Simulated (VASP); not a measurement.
# Al3Pd (Pm-3m) in VASP: further runs, part 3 of 3

VASP 6.6.1. Earlier steps stand in the parts before.

## 5. Single point, PBE (atoms moved at random, drawn with an rms of 0.05 Å)

INCAR

```
PREC = Accurate ; ENCUT = 520
EDIFF = 1E-7 ; ISMEAR = -1
SIGMA = 0.05 ; LREAL = False
LASPH = True ; NELM = 80
ALGO = Normal ; ISIF = 2
LWAVE = False ; LCHARG = False
GGA = PE ; NBANDS = 18
```

KPOINTS

```
Automatic mesh
0
Gamma
  7 7 7
```

POSCAR

```
Al3Pd
1.0
    3.9469100000      0.0000000000      0.0000000000
    0.0000000000      3.9469100000      0.0000000000
    0.0000000000      0.0000000000      3.9469100000
Pd Al
1 3
Direct
   -0.0007550000      0.0004670000      0.0021640000
    0.4863710000      0.4926000000      0.0202370000
    0.4896700000      0.0045960000      0.4987390000
   -0.0025780000      0.5034160000      0.5031430000
```

Potentials or basis: VASP PAW PBE potentials, release 64 (Pd, Al).

The run is started by

```console
cat potpaw_PBE.64/Pd/POTCAR potpaw_PBE.64/Al/POTCAR > POTCAR
mpirun -np 1 vasp_std > vasp.out
```

OUTCAR:

```text
PREC = Accurate
   ENCUT = 520
   EDIFF = 1E-7
   ISMEAR = -1
   LREAL = False
   LASPH = True
   NELM = 80
   ISIF = 2
   GGA = PE

 ion  position               nearest neighbor table
   1  0.999  0.000  0.002-   2 2.73   3 2.75   3 2.77   2 2.78   4 2.78   4 2.79   4 2.80   4 2.80
                             2 2.81   3 2.81   3 2.83   2 2.85
   2  0.486  0.493  0.020-   3 2.70   4 2.71   1 2.73   3 2.77   4 2.78   1 2.78   1 2.81   4 2.81
                             3 2.82   1 2.85   4 2.87   3 2.88
   3  0.490  0.005  0.499-   2 2.70   1 2.75   2 2.77   4 2.77   4 2.77   1 2.77   1 2.81   4 2.81
                             4 2.82   2 2.82   1 2.83   2 2.88
   4  0.997  0.503  0.503-   2 2.71   3 2.77   3 2.77   2 2.78   1 2.78   1 2.79   1 2.80   1 2.80
                             2 2.81   3 2.81   3 2.82   2 2.87

  LATTYP: Found a simple cubic cell.
 ALAT       =     3.9469100000

  Lattice vectors:

 A1 = (   3.9469100000,   0.0000000000,   0.0000000000)
 A2 = (   0.0000000000,   3.9469100000,   0.0000000000)
 A3 = (   0.0000000000,   0.0000000000,   3.9469100000)

Analysis of symmetry for initial positions (statically):
=====================================================================
 Subroutine PRICEL returns:
 Original cell was already a primitive cell.

 Routine SETGRP: Setting up the symmetry group for a
 simple cubic supercell.

 Subroutine GETGRP returns: Found  1 space group operations
 (whereof  1 operations were pure point group operations)
 out of a pool of 48 trial point group operations.

The static configuration has the point symmetry C_1 .

Analysis of symmetry for dynamics (positions and initial velocities):
=====================================================================
 Subroutine PRICEL returns:
 Original cell was already a primitive cell.

 Routine SETGRP: Setting up the symmetry group for a
[... 128 lines left out ...]
   IMIX   =      4    mixing-type and parameters
     AMIX     =   0.40;   BMIX     =  1.00
     AMIX_MAG =   1.60;   BMIX_MAG =  1.00
  volume/ion in A,a.u.               =      15.37       103.73
  Fermi-wavevector in a.u.,A,eV,Ry     =   1.106799  2.091547 16.667195  1.225004
  Thomas-Fermi vector in A             =   2.243305
   LORBIT       =      0    0 simple, 1 ext, 2 COOP (PROOUT), +10 PAW based schemes
   GGA     = PE    functional components
   LHFCALC =     F    Hartree Fock is set to
   AEXX    =    0.0000 exact exchange contribution
   IVDW    =     0    specifies the selected vdW correction
   LEPSILON=     F    determine dielectric tensor
   LRPA    =     F    only Hartree local field effects (RPA)
 non-spin polarized calculation
  energy-cutoff  :      520.00
  volume of cell :       61.49
 maximum number of plane-waves:      1675
 NGX is ok and might be reduce to    30
   NGX = 15   NGY = 15   NGZ = 15

 number of electron      19.0000002 magnetization

 Free energy of the ion-electron system (eV)
  ---------------------------------------------------
  ext. energy  EPLUGINS =         0.00000000
  ---------------------------------------------------
  free energy    TOTEN  =       -17.75873178 eV

  energy without entropy =      -17.73438683  energy(sigma->0) =      -17.74655930

 E-fermi :   9.3436     XC(G=0): -11.0649

 val. band max:        9.3087222902   @ k =   0.4286   0.4286   0.2857
 cond. band min:       9.3744476339   @ k =   0.0000   0.0000   0.0000
 fundamental gap:      0.0657253437
 Fermi energy:         9.3436460197

 k-point     1 :       0.0000    0.0000    0.0000
  band No.  band energies     occupation
      1      -1.7740      2.00000
      2       4.2587      2.00000
      3       4.2613      2.00000
      4       5.6101      2.00000
      5       5.6189      2.00000
      6       5.6242      2.00000
[... 481 lines left out ...]
      5       5.0726      2.00000
      6       5.5216      2.00000
[... 10 lines left out ...]
     17      16.2069      0.00000
     18      16.3294      0.00000

 [... further k-points ...]

------------------------ aborting loop because EDIFF is reached ----------------------------------------

  FORCE on cell =-STRESS in cart. coord.  units (eV):
  Direction    XX          YY          ZZ          XY          YZ          ZX
  --------------------------------------------------------------------------------------
  -------------------------------------------------------------------------------------
  Total        0.5810306      0.6298314      0.6392173      0.0254601     -0.0729975     -0.0433681
  in kB       15.1404191     16.4120657     16.6566408      0.6634349     -1.9021591     -1.1300809
  external PRESSURE =      16.0697085 kB  Pullay stress =       0.0000000 kB

 VOLUME and BASIS-vectors are now :
 -----------------------------------------------------------------------------
  energy-cutoff  :      520.00
  volume of cell :       61.49
      direct lattice vectors                 reciprocal lattice vectors
     3.946910000  0.000000000  0.000000000     0.253362757  0.000000000  0.000000000
     0.000000000  3.946910000  0.000000000     0.000000000  0.253362757  0.000000000
     0.000000000  0.000000000  3.946910000     0.000000000  0.000000000  0.253362757

 POSITION                                       TOTAL-FORCE (eV/Angst)
 -----------------------------------------------------------------------------------
      3.94393      0.00184      0.00854        -0.102411     -0.037127     -0.068567
      1.91966      1.94425      0.07987         0.213473      0.203483     -0.471102
      1.93268      0.01814      1.96848         0.151843     -0.171374      0.310163
      3.93673      1.98694      1.98586        -0.262905      0.005017      0.229507
 -----------------------------------------------------------------------------------
    total drift:                               -0.000027      0.000002      0.000072

  FREE ENERGIE OF THE ION-ELECTRON SYSTEM (eV)
  ---------------------------------------------------
  free  energy   TOTEN  =       -17.7587317782 eV

  energy  without entropy=      -17.7343868293  energy(sigma->0) =      -17.74655930
```

OSZICAR:

```text
N       E                     dE             d eps       ncg     rms          rms(c)
DAV:   1     0.552447703984E+02    0.55245E+02   -0.73643E+03  6192   0.870E+02
DAV:   2    -0.162769248444E+02   -0.71522E+02   -0.65485E+02  6994   0.163E+02
DAV:   3    -0.183315034476E+02   -0.20546E+01   -0.20262E+01  8016   0.265E+01
DAV:   4    -0.183480563743E+02   -0.16553E-01   -0.16544E-01  7024   0.267E+00
DAV:   5    -0.183483015117E+02   -0.24514E-03   -0.24513E-03  7420   0.327E-01    0.813E+00
DAV:   6    -0.180906652699E+02    0.25764E+00   -0.37988E+00  6560   0.195E+01    0.536E+00
DAV:   7    -0.177928409363E+02    0.29782E+00   -0.72144E-01  6450   0.103E+01    0.233E+00
DAV:   8    -0.177656357075E+02    0.27205E-01   -0.70258E-02  6874   0.157E+00    0.643E-01
DAV:   9    -0.177588125265E+02    0.68232E-02   -0.16686E-02  6682   0.139E+00    0.146E-01
DAV:  10    -0.177587328670E+02    0.79660E-04   -0.73910E-04  7010   0.185E-01    0.662E-02
DAV:  11    -0.177587325606E+02    0.30639E-06   -0.19971E-05  7120   0.299E-02    0.347E-02
DAV:  12    -0.177587320500E+02    0.51059E-06   -0.35915E-06  7440   0.109E-02    0.460E-03
DAV:  13    -0.177587318430E+02    0.20694E-06   -0.29147E-07  6494   0.330E-03    0.271E-03
DAV:  14    -0.177587317782E+02    0.64858E-07   -0.13666E-08  3686   0.857E-04
   1 F= -.17758732E+02 E0= -.17746559E+02  d E =-.243449E-01
```

Wall time 2.1 min (1 thread of Intel Xeon Platinum 8559C (Emerald Rapids), shared host); peak memory 0.29 GiB.

What came out:

```
Free energy            : -17.7587 eV
Pressure               : 1.6 GPa
Largest force          : 0.556 eV/Å
Band gap on the k mesh : none (metal or under the smearing width)
```

Forces in eV/Å, atoms in the order of the input:
```
Pd  -0.102 -0.037 -0.069
Al   0.213  0.203 -0.471
Al   0.152 -0.171  0.310
Al  -0.263  0.005  0.230
```

Levels at points of the mesh, in eV from the Fermi level:
| k point | band 5 | band 6 | band 7 | band 8 | band 9 | band 10 | band 11 | band 12 | band 13 | band 14 |
| --- | --- | --- | --- | --- | --- | --- | --- | --- | --- | --- |
| (0.00, 0.00, 0.00) | -3.72 | -3.72 | -2.35 | -2.35 | -2.34 | 0.03 | 1.73 | 1.73 | 5.76 | 5.78 |

## 6. Summary

```csv
level,cell,ladder,gap on the mesh (eV),pressure (GPa),largest force (eV/Å)
PBEsol,as given,free,none,-1.8,-
PBEsol,"atoms moved at random, drawn with an rms of 0.05 Å",free,none,-1.6,0.56
PBE,as given,-,none,1.3,-
PBE,"atoms moved at random, drawn with an rms of 0.05 Å",-,none,1.6,0.56
```

Alike in all rows: task single point; potentials or basis VASP PAW PBE potentials, release 64 (Pd, Al); no spin polarisation; k mesh 7 × 7 × 7; cutoff (eV) 520; smearing fermi-dirac 0.05 eV.

Caveats: the PAW data sets were made with another functional, which shifts forces and pressure a little (some runs).

Absolute energies hang on the potentials; compare differences alone.
